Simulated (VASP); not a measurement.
# ScCu (P4mm) in VASP: notebook

Runs on ScCu. Level: PBEsol. Tasks: single point.

Everything below comes from runs of VASP 6.6.1. Logs are shortened: lines on timing, memory, paths and dates and some standing lists are left out, and cuts for length are marked.

### Step 1. The cell of the first run

It takes space group P4mm (No. 99, tetragonal). The conventional cell has a = 3.256 Å, b = 3.256 Å, c = 3.256 Å, α = 90.00°, β = 90.00°, γ = 90.00°. Sc (site symmetry 4mm) has 8 Cu at 2.76 to 2.88 Å and 6 Sc at 3.26 Å within 3.6 Å. Within 3.6 Å of Cu (site symmetry 4mm) lie 8 Sc at 2.76 to 2.88 Å and 6 Cu at 3.26 Å.

### Step 2. Single point, PBEsol (all Sc atoms moved -0.100 Å, as atom 1 along Cartesian [0 0 1])

File INCAR:

```
SYSTEM = ScCu
PREC = Accurate
ENCUT = 520
EDIFF = 1E-6
ISMEAR = 0
SIGMA = 0.15
LREAL = .False.
LASPH = .True.
NELM = 80
ALGO = Fast
ISIF = 2
LWAVE = .False.
LCHARG = .False.
GGA = PS
NBANDS = 18
```

File KPOINTS:

```
regular mesh
0
Gamma
  14 14 14
  0 0 0
```

File POSCAR:

```
ScCu
1.0
    3.2560000000      0.0000000000      0.0000000000
    0.0000000000      3.2560000000      0.0000000000
    0.0000000000      0.0000000000      3.2560000000
Sc Cu
1 1
Direct
    0.5000000000      0.5000000000      0.4692874693
    0.0000000000      0.0000000000      0.0000000000
```

Potentials or basis: VASP PAW PBE potentials, release 64 (Sc_sv, Cu).

Command:

```console
$ cat potpaw_PBE.64/Sc_sv/POTCAR potpaw_PBE.64/Cu/POTCAR > POTCAR
$ mpirun -np 1 vasp_std > vasp.out
```

OUTCAR:

```text
SYSTEM = ScCu
   PREC = Accurate
   ENCUT = 520
   EDIFF = 1E-6
   ISMEAR = 0
   LREAL = .False.
   LASPH = .True.
   NELM = 80
   ISIF = 2
   GGA = PS

 ion  position               nearest neighbor table
   1  0.500  0.500  0.469-   2 2.76   2 2.76   2 2.76   2 2.76   2 2.88   2 2.88   2 2.88   2 2.88

   2  0.000  0.000  0.000-   1 2.76   1 2.76   1 2.76   1 2.76   1 2.88   1 2.88   1 2.88   1 2.88

  LATTYP: Found a simple cubic cell.
 ALAT       =     3.2560000000

  Lattice vectors:

 A1 = (   3.2560000000,   0.0000000000,   0.0000000000)
 A2 = (   0.0000000000,   3.2560000000,   0.0000000000)
 A3 = (   0.0000000000,   0.0000000000,   3.2560000000)

Analysis of symmetry for initial positions (statically):
=====================================================================
 Subroutine PRICEL returns:
 Original cell was already a primitive cell.

 Routine SETGRP: Setting up the symmetry group for a
 simple cubic supercell.

 Subroutine GETGRP returns: Found  8 space group operations
 (whereof  8 operations were pure point group operations)
 out of a pool of 48 trial point group operations.

The static configuration has the point symmetry C_4v.

Analysis of symmetry for dynamics (positions and initial velocities):
=====================================================================
 Subroutine PRICEL returns:
 Original cell was already a primitive cell.

 Routine SETGRP: Setting up the symmetry group for a
 simple cubic supercell.

 Subroutine GETGRP returns: Found  8 space group operations
 (whereof  8 operations were pure point group operations)
 out of a pool of 48 trial point group operations.

The dynamic configuration has the point symmetry C_4v.

 Subroutine INISYM returns: Found  8 space group operations
 (whereof  8 operations are pure point group operations),
 and found     1 'primitive' translations

----------------------------------------------------------------------------------------

                                     Primitive cell

  volume of cell :      34.5186

  direct lattice vectors                    reciprocal lattice vectors
     3.256000000  0.000000000  0.000000000     0.307125307  0.000000000  0.000000000
     0.000000000  3.256000000  0.000000000     0.000000000  0.307125307  0.000000000
     0.000000000  0.000000000  3.256000000     0.000000000  0.000000000  0.307125307

  length of vectors
     3.256000000  3.256000000  3.256000000     0.307125307  0.307125307  0.307125307

  position of ions in fractional coordinates (direct lattice)
     0.500000000  0.500000000  0.469287469
     0.000000000  0.000000000  0.000000000

  ion indices of the primitive-cell ions
   primitive index   ion index
                 1           1
                 2           2

----------------------------------------------------------------------------------------

 KPOINTS: regular mesh

Automatic generation of k-mesh.
 Grid dimensions read from file:
 generate k-points for:   14   14   14

 Generating k-lattice:

  Cartesian coordinates                     Fractional coordinates (reciprocal lattice)
     0.021937522  0.000000000  0.000000000     0.071428571  0.000000000  0.000000000
     0.000000000  0.021937522  0.000000000     0.000000000  0.071428571  0.000000000
     0.000000000  0.000000000  0.021937522     0.000000000  0.000000000  0.071428571

  Length of vectors
     0.021937522  0.021937522  0.021937522

  Shift w.r.t. Gamma in fractional coordinates (k-lattice)
     0.000000000  0.000000000  0.000000000

 Subroutine IBZKPT returns following result:
 ===========================================

 Found    288 irreducible k-points:

 Following reciprocal coordinates:
            Coordinates               Weight
  0.000000  0.000000  0.000000      1.000000
  0.071429  0.000000  0.000000      4.000000
  0.000000  0.000000  0.071429      2.000000
  0.142857  0.000000  0.000000      4.000000
  0.000000  0.000000  0.142857      2.000000
  0.214286  0.000000  0.000000      4.000000
[... 16 lines left out ...]
  0.071429  0.000000  0.214286      8.000000
  0.285714  0.071429  0.000000      8.000000
 [... further k-points ...]
   k-points           NKPTS =    288   k-points in BZ     NKDIM =    288   number of bands    NBANDS=     18
   number of dos      NEDOS =    301   number of ions     NIONS =      2
   total plane-waves  NPLWV =  13824
   dimension x,y,z NGX =    24 NGY =   24 NGZ =   24
   dimension x,y,z NGXF=    48 NGYF=   48 NGZF=   48
   ions per type =               1   1
   NGX,Y,Z   is equivalent  to a cutoff of  12.25, 12.25, 12.25 a.u.
   NGXF,Y,Z  is equivalent  to a cutoff of  24.51, 24.51, 24.51 a.u.
 SYSTEM =  ScCu
   PREC   = accura    normal or accurate (medium, high low for compatibility)
   ISTART =      0    job   : 0-new  1-cont  2-samecut
   ICHARG =      2    charge: 1-file 2-atom 10-const
   ISPIN  =      1    spin polarized calculation?
   LNONCOLLINEAR =      F non collinear calculations
   LSORBIT =      F    spin-orbit coupling
   LASPH  =      T    aspherical Exc in radial PAW
   ENCUT  =  520.0 eV  38.22 Ry    6.18 a.u.   6.05  6.05  6.05*2*pi/ulx,y,z
   NELM   =     80;   NELMIN=  2; NELMDL= -5     # of ELM steps
   EDIFF  = 0.1E-05   stopping-criterion for ELM
   LREAL  =      F    real-space projection
[... 7 lines left out ...]
   TEBEG  =    0.0;   TEEND  =   0.0 temperature during run
   PSTRESS=    0.0 pullay stress
   NELECT =      22.0000    total number of electrons
   NUPDOWN=      -1.0000    fix difference up-down
   EMIN   =  10.00;   EMAX   =-10.00  energy-range for DOS
   EFERMI =   0.00;   METHOD = LEGACY
   ISMEAR =     0;   SIGMA  =   0.15  broadening in eV -4-tet -1-fermi 0-gaus
   EFERMI_NEDOS =   21; number of points for ismear=-14 and -15
   IALGO  =     68    algorithm
   IMIX   =      4    mixing-type and parameters
     AMIX     =   0.40;   BMIX     =  1.00
     AMIX_MAG =   1.60;   BMIX_MAG =  1.00
  volume/ion in A,a.u.               =      17.26       116.47
  Fermi-wavevector in a.u.,A,eV,Ry     =   1.408850  2.662340 27.005625  1.984857
  Thomas-Fermi vector in A             =   2.530966
   LORBIT       =      0    0 simple, 1 ext, 2 COOP (PROOUT), +10 PAW based schemes
   GGA     = PS    functional components
   LHFCALC =     F    Hartree Fock is set to
   AEXX    =    0.0000 exact exchange contribution
   IVDW    =     0    specifies the selected vdW correction
   LEPSILON=     F    determine dielectric tensor
   LRPA    =     F    only Hartree local field effects (RPA)
 non-spin polarized calculation
 RMM-DIIS sequential band-by-band and
 Gauss-broadening in eV      SIGMA  =   0.15
  energy-cutoff  :      520.00
  volume of cell :       34.52
 maximum number of plane-waves:       952
   NGX = 13   NGY = 13   NGZ = 13

 number of electron      21.9999976 magnetization

 Free energy of the ion-electron system (eV)
  ---------------------------------------------------
  ext. energy  EPLUGINS =         0.00000000
  ---------------------------------------------------
  free energy    TOTEN  =       -11.41681144 eV

  energy without entropy =      -11.40215428  energy(sigma->0) =      -11.40948286

 E-fermi :   5.3519     XC(G=0): -11.2569

 val. band max:        5.3506601518   @ k =   0.2857   0.2143   0.0714
 cond. band min:       5.3545422430   @ k =   0.0714   0.2857   0.2857
 fundamental gap:      0.0038820913
 Fermi energy:         5.3519242185

 k-point     1 :       0.0000    0.0000    0.0000
  band No.  band energies     occupation
      1     -44.1054      2.00000
      2     -22.7131      2.00000
      3     -22.7126      2.00000
      4     -22.7126      2.00000
      5      -1.7169      2.00000
      6       1.5254      2.00000
[... 10 lines left out ...]
     17      12.1464      0.00000
     18      12.2039      0.00000

 k-point     2 :       0.0714    0.0000    0.0000
  band No.  band energies     occupation
      1     -44.1043      2.00000
      2     -22.7246      2.00000
      3     -22.7121      2.00000
      4     -22.7116      2.00000
      5      -1.6333      2.00000
      6       1.5470      2.00000
[... 10 lines left out ...]
     17      12.3699      0.00000
     18      12.4243      0.00000

 k-point     3 :       0.0000    0.0000    0.0714
  band No.  band energies     occupation
      1     -44.1043      2.00000
      2     -22.7250      2.00000
      3     -22.7116      2.00000
      4     -22.7116      2.00000
      5      -1.6334      2.00000
      6       1.5437      2.00000
[... 10 lines left out ...]
     17      12.3683      0.00000
     18      12.3683      0.00000

 k-point     4 :       0.1429    0.0000    0.0000
  band No.  band energies     occupation
      1     -44.1013      2.00000
      2     -22.7579      2.00000
      3     -22.7094      2.00000
      4     -22.7089      2.00000
      5      -1.3861      2.00000
      6       1.6038      2.00000
[... 10 lines left out ...]
     17      12.9535      0.00000
     18      12.9925      0.00000

 k-point     5 :       0.0000    0.0000    0.1429
  band No.  band energies     occupation
      1     -44.1013      2.00000
      2     -22.7583      2.00000
      3     -22.7089      2.00000
      4     -22.7089      2.00000
      5      -1.3866      2.00000
      6       1.5958      2.00000
[... 10 lines left out ...]
     17      12.9486      0.00000
     18      12.9486      0.00000

 k-point     6 :       0.2143    0.0000    0.0000
  band No.  band energies     occupation
      1     -44.0968      2.00000
      2     -22.8057      2.00000
      3     -22.7054      2.00000
      4     -22.7050      2.00000
      5      -0.9865      2.00000
      6       1.6818      2.00000
[... 10 lines left out ...]
     17      13.7601      0.00000
     18      13.7799      0.00000

 k-point     7 :       0.0000    0.0000    0.2143
  band No.  band energies     occupation
      1     -44.0969      2.00000
      2     -22.8060      2.00000
      3     -22.7050      2.00000
      4     -22.7050      2.00000
      5      -0.9877      2.00000
      6       1.6734      2.00000
[... 10 lines left out ...]
     17      13.7515      0.00000
     18      13.7515      0.00000

 k-point     8 :       0.2857    0.0000    0.0000
  band No.  band energies     occupation
      1     -44.0919      2.00000
      2     -22.8583      2.00000
      3     -22.7010      2.00000
      4     -22.7006      2.00000
      5      -0.4554      2.00000
      6       1.7702      2.00000
[... 10 lines left out ...]
     17      14.6993      0.00000
     18      14.7055      0.00000
[... 229 lines left out ...]
     17      12.5562      0.00000
     18      13.1230      0.00000

 k-point    20 :       0.0714    0.0000    0.1429
  band No.  band energies     occupation
      1     -44.1002      2.00000
      2     -22.7572      2.00000
      3     -22.7207      2.00000
      4     -22.7079      2.00000
      5      -1.3062      2.00000
      6       1.6140      2.00000
[... 10 lines left out ...]
     17      12.5206      0.00000
     18      13.1195      0.00000

 k-point    21 :       0.2143    0.0714    0.0000
  band No.  band energies     occupation
      1     -44.0958      2.00000
      2     -22.8045      2.00000
      3     -22.7166      2.00000
      4     -22.7044      2.00000
      5      -0.9106      2.00000
      6       1.6989      2.00000
[... 10 lines left out ...]
     17      13.2626      0.00000
     18      13.9162      0.00000

 k-point    22 :       0.0000    0.2143    0.0714
  band No.  band energies     occupation
      1     -44.0958      2.00000
      2     -22.8045      2.00000
      3     -22.7170      2.00000
      4     -22.7040      2.00000
      5      -0.9106      2.00000
      6       1.6929      2.00000
[... 10 lines left out ...]
     17      13.2776      0.00000
     18      13.8947      0.00000

 k-point    23 :       0.0714    0.0000    0.2143
  band No.  band energies     occupation
      1     -44.0958      2.00000
      2     -22.8048      2.00000
      3     -22.7166      2.00000
      4     -22.7040      2.00000
      5      -0.9117      2.00000
      6       1.6877      2.00000
[... 10 lines left out ...]
     17      13.2566      0.00000
     18      13.8874      0.00000

 k-point    24 :       0.2857    0.0714    0.0000
  band No.  band energies     occupation
      1     -44.0909      2.00000
      2     -22.8569      2.00000
      3     -22.7120      2.00000
      4     -22.7000      2.00000
      5      -0.3866      2.00000
      6       1.7819      2.00000
[... 10 lines left out ...]
     17      14.0956      0.00000
     18      14.8045      0.00000

 [... further k-points ...]

------------------------ aborting loop because EDIFF is reached ----------------------------------------

  FORCE on cell =-STRESS in cart. coord.  units (eV):
  Direction    XX          YY          ZZ          XY          YZ          ZX
  --------------------------------------------------------------------------------------
  -------------------------------------------------------------------------------------
  Total       -0.7193720     -0.7193720     -0.7434235      0.0000000      0.0000000      0.0000000
  in kB      -33.3895788    -33.3895788    -34.5059235      0.0000000      0.0000000      0.0000000
  external PRESSURE =     -33.7616937 kB  Pullay stress =       0.0000000 kB

 VOLUME and BASIS-vectors are now :
 -----------------------------------------------------------------------------
  energy-cutoff  :      520.00
  volume of cell :       34.52
      direct lattice vectors                 reciprocal lattice vectors
     3.256000000  0.000000000  0.000000000     0.307125307  0.000000000  0.000000000
     0.000000000  3.256000000  0.000000000     0.000000000  0.307125307  0.000000000
     0.000000000  0.000000000  3.256000000     0.000000000  0.000000000  0.307125307

 POSITION                                       TOTAL-FORCE (eV/Angst)
 -----------------------------------------------------------------------------------
      1.62800      1.62800      1.52800         0.000000     -0.000000      0.311432
      0.00000      0.00000      0.00000         0.000000      0.000000     -0.311432
 -----------------------------------------------------------------------------------
    total drift:                                0.000000     -0.000000     -0.001887

  FREE ENERGIE OF THE ION-ELECTRON SYSTEM (eV)
  ---------------------------------------------------
  free  energy   TOTEN  =       -11.4168114376 eV

  energy  without entropy=      -11.4021542789  energy(sigma->0) =      -11.40948286
```

Wall time 44 s (1 thread of Intel Xeon 6975P-C (Granite Rapids), shared host); peak memory 0.29 GiB.

What came out:

```
Free energy            : -11.4168 eV
Pressure               : -3.4 GPa
Largest force          : 0.311 eV/Å
Band gap on the k mesh : zero (bands 11 and 12 overlap by 1.92 eV)
```

Forces on the atoms (eV/Å):
```
Sc   0.000  0.000  0.311
Cu   0.000  0.000 -0.311
```

Stress tensor (GPa, compression positive):
```
-3.34  0.00  0.00
 0.00 -3.34  0.00
 0.00  0.00 -3.45
```

Caveat: the cell differs from its parent crystal (all Sc atoms moved -0.100 Å, as atom 1 along Cartesian [0 0 1]); the cell stands under tension; the PAW data sets were made with another functional, which shifts forces and pressure a little.

### Step 3. Single point, PBEsol (all Sc atoms moved +0.075 Å, as atom 1 along Cartesian [0 0 1])

File INCAR:

```
  PREC = Accurate
  ENCUT = 520
  EDIFF = 1E-6
  ISMEAR = 0
  SIGMA = 0.15
  LREAL = False
  LASPH = True
  NELM = 60
  ALGO = Fast
  ISIF = 2
  LWAVE = False
  LCHARG = True
  GGA = PS
  LELF = True
  LVHAR = True
  NBANDS = 18
```

File KPOINTS:

```
Automatic mesh
0
Gamma
  14 14 14
```

Edit POSCAR of step 2 so:

```diff
@@ -8,3 +8,3 @@
 Direct
-    0.5000000000      0.5000000000      0.4692874693
+    0.5000000000      0.5000000000      0.5230343980
     0.0000000000      0.0000000000      0.0000000000
```

Potentials or basis: VASP PAW PBE potentials, release 64 (Sc_sv, Cu).

Command:

```console
$ cat potpaw_PBE.64/Sc_sv/POTCAR potpaw_PBE.64/Cu/POTCAR > POTCAR
$ mpirun -np 1 vasp_std > vasp.out
```

Run time: 48 s. Hardware: 1 thread of Intel Xeon 6975P-C (Granite Rapids), shared host; peak memory 0.29 GiB.

The run converged. Its results:

| Quantity | Value |
| --- | --- |
| Free energy | -11.4236 eV |
| Pressure | -3.4 GPa |
| Largest force | 0.233 eV/Å |
| Band gap on the k mesh | zero (bands 11 and 12 overlap by 1.93 eV) |

Forces in eV/Å, atoms in the order of the input:
```
Sc   0.000  0.000 -0.233
Cu   0.000  0.000  0.233
```

Levels at points of the mesh, in eV from the Fermi level:
```tsv
k point	band 8	band 9	band 10	band 11	band 12	band 13	band 14	band 15
(0.00, 0.00, 0.00)	-2.98	-2.97	-2.97	0.51	0.53	3.19	3.19	3.20
(0.50, 0.00, 0.00)	-3.09	-3.09	-2.88	-2.08	0.31	1.42	1.43	3.11
(0.00, 0.00, 0.50)	-3.08	-3.08	-2.88	-2.07	0.31	1.42	1.42	3.11
(0.50, 0.50, 0.00)	-3.29	-2.64	-1.79	0.16	0.16	0.89	2.53	2.53
(0.00, 0.50, 0.50)	-3.30	-2.64	-1.78	0.15	0.16	0.92	2.53	2.54
(0.50, 0.50, 0.50)	-2.63	-2.63	-1.42	-1.42	-1.42	3.15	3.92	3.92
```

Caveat: the cell differs from its parent crystal (all Sc atoms moved +0.075 Å, as atom 1 along Cartesian [0 0 1]); the cell stands under tension; the PAW data sets were made with another functional, which shifts forces and pressure a little.

### Step 4. Single point, PBEsol (all Sc atoms moved -0.050 Å, as atom 1 along Cartesian [0 0 1])

File INCAR:

```
  ALGO = Fast
  EDIFF = 1E-7
  ENCUT = 520
  GGA = PS
  ISIF = 2
  ISMEAR = 0
  LASPH = T
  LCHARG = F
  LREAL = F
  LWAVE = F
  NBANDS = 18
  NELM = 100
  PREC = Accurate
  SIGMA = 0.15
```

File KPOINTS:

```
k-points
0
Gamma
  14 14 14
```

Edit POSCAR of step 3 so:

```diff
@@ -8,3 +8,3 @@
 Direct
-    0.5000000000      0.5000000000      0.5230343980
+    0.5000000000      0.5000000000      0.4846437346
     0.0000000000      0.0000000000      0.0000000000
```

Command:

```console
$ cat potpaw_PBE.64/Sc_sv/POTCAR potpaw_PBE.64/Cu/POTCAR > POTCAR
$ mpirun -np 1 vasp_std > vasp.out
```

It took 49 s on 1 thread of Intel Xeon 6975P-C (Granite Rapids), shared host; peak memory 0.29 GiB.

It converged, with:

- Free energy: -11.4284 eV
- Pressure: -3.5 GPa
- Largest force: 0.155 eV/Å
- Band gap on the k mesh: zero (bands 11 and 12 overlap by 1.94 eV)

Forces on the atoms (eV/Å):
```
Sc   0.000  0.000  0.155
Cu   0.000  0.000 -0.155
```

Levels at points of the mesh, in eV from the Fermi level:
```tsv
k point	band 7	band 8	band 9	band 10	band 11	band 12	band 13	band 14	band 15	band 16
(0.00, 0.00, 0.00)	-3.81	-2.97	-2.97	-2.97	0.52	0.53	3.19	3.19	3.19	6.79
(0.50, 0.00, 0.00)	-3.28	-3.08	-3.08	-2.87	-2.07	0.31	1.42	1.42	3.10	4.25
(0.00, 0.00, 0.50)	-3.28	-3.08	-3.08	-2.88	-2.07	0.31	1.42	1.42	3.10	4.25
(0.50, 0.50, 0.00)	-3.29	-3.29	-2.64	-1.79	0.16	0.16	0.89	2.53	2.53	3.85
(0.00, 0.50, 0.50)	-3.30	-3.30	-2.64	-1.78	0.15	0.16	0.90	2.53	2.54	3.85
(0.50, 0.50, 0.50)	-3.43	-2.62	-2.62	-1.42	-1.42	-1.42	3.15	3.92	3.92	6.22
```

Caveat: the cell differs from its parent crystal (all Sc atoms moved -0.050 Å, as atom 1 along Cartesian [0 0 1]); the cell stands under tension; the PAW data sets were made with another functional, which shifts forces and pressure a little.

(Continued in part 2 of 3.)
